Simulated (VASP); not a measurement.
# Ti2AlC (P6_3/mmc) in VASP: notebook, part 2 of 2

VASP 6.6.1.

## Step 3: Single point, PBEsol (strain +0.080 along x and y, -0.080 along z)

File INCAR:

```
SYSTEM = Ti2AlC
PREC     = Accurate       ! precision mode
ENCUT    = 520            ! plane-wave cutoff, eV
EDIFF    = 1E-6           ! SCF threshold, eV
ISMEAR   = 0              ! smearing method
SIGMA    = 0.15           ! smearing width, eV
LREAL    = .FALSE.        ! projectors in reciprocal space
LASPH    = .TRUE.         ! aspherical terms in the spheres
NELM     = 60             ! most SCF steps
ALGO     = Normal         ! electronic algorithm
ISIF     = 2              ! what is computed and relaxed
LWAVE    = .FALSE.        ! write WAVECAR
LCHARG   = .TRUE.         ! write CHGCAR
GGA      = PS             ! functional
LELF     = .TRUE.         ! ELF
LVHAR    = .TRUE.       
NBANDS   = 41             ! bands
```

File KPOINTS:

```
regular mesh
0
G
  18 18 4
  0 0 0
```

File POSCAR:

```
Ti2AlC
1.0
    3.2809422664      0.0000000000      0.0000000000
   -1.6404711332      2.8413793510      0.0000000000
    0.0000000000      0.0000000000     12.5455821139
Ti Al C
4 2 2
Direct
    0.3333333333      0.6666666667      0.0832777519
    0.6666666667      0.3333333333      0.5832777519
    0.6666666667      0.3333333333      0.9167222481
    0.3333333333      0.6666666667      0.4167222481
    0.3333333333      0.6666666667      0.7500000000
    0.6666666667      0.3333333333      0.2500000000
    0.0000000000      0.0000000000      0.0000000000
    0.0000000000      0.0000000000      0.5000000000
```

Potentials or basis: VASP PAW PBE potentials, release 64 (Ti_sv, Al, C).

The run is started by

```console
$ cat potpaw_PBE.64/Ti_sv/POTCAR potpaw_PBE.64/Al/POTCAR potpaw_PBE.64/C/POTCAR > POTCAR
$ mpirun -np 1 vasp_std > vasp.out
```

OUTCAR:

```text
SYSTEM = Ti2AlC
   PREC = Accurate
   ENCUT = 520
   EDIFF = 1E-6
   ISMEAR = 0
   LREAL = .FALSE.
   LASPH = .TRUE.
   NELM = 60
   ISIF = 2
   GGA = PS

 ion  position               nearest neighbor table
   1  0.333  0.667  0.083-   7 2.16   7 2.16   7 2.16   3 2.82   3 2.82   3 2.82   6 2.82   6 2.82
                             6 2.82
   2  0.667  0.333  0.583-   8 2.16   8 2.16   8 2.16   4 2.82   4 2.82   4 2.82   5 2.82   5 2.82
                             5 2.82
   3  0.667  0.333  0.917-   7 2.16   7 2.16   7 2.16   1 2.82   1 2.82   1 2.82   5 2.82   5 2.82
                             5 2.82
   4  0.333  0.667  0.417-   8 2.16   8 2.16   8 2.16   2 2.82   2 2.82   2 2.82   6 2.82   6 2.82
                             6 2.82
   5  0.333  0.667  0.750-   2 2.82   3 2.82   2 2.82   3 2.82   2 2.82   3 2.82
   6  0.667  0.333  0.250-   1 2.82   4 2.82   1 2.82   4 2.82   1 2.82   4 2.82
   7  0.000  0.000  0.000-   1 2.16   3 2.16   1 2.16   3 2.16   3 2.16   1 2.16
   8  0.000  0.000  0.500-   2 2.16   4 2.16   4 2.16   2 2.16   2 2.16   4 2.16

  LATTYP: Found a hexagonal cell.
 ALAT       =     3.2809422664
 C/A-ratio  =     3.8237741159

  Lattice vectors:

 A1 = (   3.2809422664,   0.0000000000,   0.0000000000)
 A2 = (  -1.6404711332,   2.8413793510,   0.0000000000)
 A3 = (   0.0000000000,   0.0000000000,  12.5455821139)

Analysis of symmetry for initial positions (statically):
=====================================================================
 Subroutine PRICEL returns:
 Original cell was already a primitive cell.

 Routine SETGRP: Setting up the symmetry group for a
 hexagonal supercell.

 Subroutine GETGRP returns: Found 24 space group operations
 (whereof 12 operations were pure point group operations)
 out of a pool of 24 trial point group operations.

The static configuration has the point symmetry D_3d.
 The point group associated with its full space group is D_6h.
[... 148 lines left out ...]
  Fermi-wavevector in a.u.,A,eV,Ry     =   1.324949  2.503791 23.884892  1.755490
  Thomas-Fermi vector in A             =   2.454446
   LORBIT       =      0    0 simple, 1 ext, 2 COOP (PROOUT), +10 PAW based schemes
   GGA     = PS    functional components
   LHFCALC =     F    Hartree Fock is set to
   AEXX    =    0.0000 exact exchange contribution
   IVDW    =     0    specifies the selected vdW correction
   LEPSILON=     F    determine dielectric tensor
   LRPA    =     F    only Hartree local field effects (RPA)
 non-spin polarized calculation
 Gauss-broadening in eV      SIGMA  =   0.15
  energy-cutoff  :      520.00
  volume of cell :      116.95
 maximum number of plane-waves:      3210
   NGX = 13   NGY = 13   NGZ = 47

 number of electron      61.9999979 magnetization

 Free energy of the ion-electron system (eV)
  ---------------------------------------------------
  ext. energy  EPLUGINS =         0.00000000
  ---------------------------------------------------
  free energy    TOTEN  =       -65.41672876 eV

  energy without entropy =      -65.37876831  energy(sigma->0) =      -65.39774853

 E-fermi :   7.2561     XC(G=0): -11.2738

 val. band max:        7.2521755987   @ k =   0.1667   0.0556   0.2500
 cond. band min:       7.2561607063   @ k =   0.1111   0.1111   0.5000
 fundamental gap:      0.0039851076
 Fermi energy:         7.2560538622

 k-point     1 :       0.0000    0.0000    0.0000
  band No.  band energies     occupation
      1     -49.0710      2.00000
      2     -49.0708      2.00000
      3     -48.9779      2.00000
      4     -48.9777      2.00000
      5     -25.6423      2.00000
      6     -25.6370      2.00000
[... 1045 lines left out ...]
     40      10.2527      0.00000
     41      10.2823      0.00000

 [... further k-points ...]

------------------------ aborting loop because EDIFF is reached ----------------------------------------

  FORCE on cell =-STRESS in cart. coord.  units (eV):
  Direction    XX          YY          ZZ          XY          YZ          ZX
  --------------------------------------------------------------------------------------
  -------------------------------------------------------------------------------------
  Total      -13.2884283    -13.2884283      7.7761772      0.0000000      0.0000000      0.0000000
  in kB     -182.0394745   -182.0394745    106.5266102      0.0000000      0.0000000      0.0000000
  external PRESSURE =     -85.8507796 kB  Pullay stress =       0.0000000 kB

 VOLUME and BASIS-vectors are now :
 -----------------------------------------------------------------------------
  energy-cutoff  :      520.00
  volume of cell :      116.95
      direct lattice vectors                 reciprocal lattice vectors
     3.280942266  0.000000000  0.000000000     0.304790490  0.175970871  0.000000000
    -1.640471133  2.841379351  0.000000000     0.000000000  0.351941743  0.000000000
     0.000000000  0.000000000 12.545582114     0.000000000  0.000000000  0.079709334

 POSITION                                       TOTAL-FORCE (eV/Angst)
 -----------------------------------------------------------------------------------
     -0.00000      1.89425      1.04477         0.000000     -0.000000      0.235267
      1.64047      0.94713      7.31756        -0.000000      0.000000      0.235267
      1.64047      0.94713     11.50081        -0.000000      0.000000     -0.235267
     -0.00000      1.89425      5.22802         0.000000     -0.000000     -0.235267
     -0.00000      1.89425      9.40919         0.000000      0.000000      0.000000
      1.64047      0.94713      3.13640         0.000000      0.000000      0.000000
      0.00000      0.00000      0.00000         0.000000      0.000000      0.000000
      0.00000      0.00000      6.27279         0.000000      0.000000      0.000000
 -----------------------------------------------------------------------------------
    total drift:                               -0.000000      0.000000     -0.000000

  FREE ENERGIE OF THE ION-ELECTRON SYSTEM (eV)
  ---------------------------------------------------
  free  energy   TOTEN  =       -65.4167287590 eV

  energy  without entropy=      -65.3787683057  energy(sigma->0) =      -65.39774853
```

OSZICAR:

```text
N       E                     dE             d eps       ncg     rms          rms(c)
DAV:   1     0.769655165421E+03    0.76966E+03   -0.30119E+04  9102   0.172E+03
DAV:   2     0.358381906776E+02   -0.73382E+03   -0.71144E+03  9143   0.531E+02
DAV:   3    -0.693152447427E+02   -0.10515E+03   -0.10181E+03 14248   0.170E+02
DAV:   4    -0.802175896286E+02   -0.10902E+02   -0.10847E+02 13410   0.516E+01
DAV:   5    -0.809143895209E+02   -0.69680E+00   -0.69641E+00 14178   0.118E+01    0.288E+01
DAV:   6    -0.658293593154E+02    0.15085E+02   -0.12580E+02 12807   0.646E+01    0.828E+00
DAV:   7    -0.655077659484E+02    0.32159E+00   -0.16976E+01 12378   0.206E+01    0.542E+00
DAV:   8    -0.654208884331E+02    0.86878E-01   -0.10492E+00 13465   0.555E+00    0.239E+00
DAV:   9    -0.654103556247E+02    0.10533E-01   -0.18862E-01 12221   0.229E+00    0.813E-01
DAV:  10    -0.654168531380E+02   -0.64975E-02   -0.46396E-02 14045   0.113E+00    0.433E-01
DAV:  11    -0.654166025230E+02    0.25062E-03   -0.94459E-03 13229   0.498E-01    0.811E-02
DAV:  12    -0.654167344542E+02   -0.13193E-03   -0.10867E-03 12966   0.188E-01    0.218E-02
DAV:  13    -0.654167295731E+02    0.48811E-05   -0.96586E-05 13760   0.626E-02    0.743E-03
DAV:  14    -0.654167297381E+02   -0.16502E-06   -0.19040E-05 12667   0.283E-02    0.493E-03
DAV:  15    -0.654167287254E+02    0.10127E-05   -0.53142E-06 10735   0.122E-02    0.912E-04
DAV:  16    -0.654167287590E+02   -0.33590E-07   -0.22274E-07  6920   0.364E-03
   1 F= -.65416729E+02 E0= -.65397749E+02  d E =-.379605E-01
```

It took 7.6 min on 1 thread of AMD EPYC 7R13 (Zen 3), shared host; peak memory 0.49 GiB.

Results:

- Free energy: -65.4167 eV
- Pressure: -8.6 GPa
- Largest force: 0.235 eV/Å
- Band gap on the k mesh: zero (bands 31 and 32 overlap by 1.51 eV)

Forces in eV/Å, atoms in the order of the input:
```
Ti   0.000  0.000  0.235
Ti   0.000  0.000  0.235
Ti   0.000  0.000 -0.235
Ti   0.000  0.000 -0.235
Al   0.000  0.000  0.000
Al   0.000  0.000  0.000
C    0.000  0.000  0.000
C    0.000  0.000  0.000
```

Caveat: the cell differs from its parent crystal (strain +0.080 along x and y, -0.080 along z); the stress differs along the axes, from -18 to 11 GPa; the PAW data sets were made with another functional, which shifts forces and pressure a little.

The gap in the log of VASP goes by the Fermi energy; the results here count the filled bands.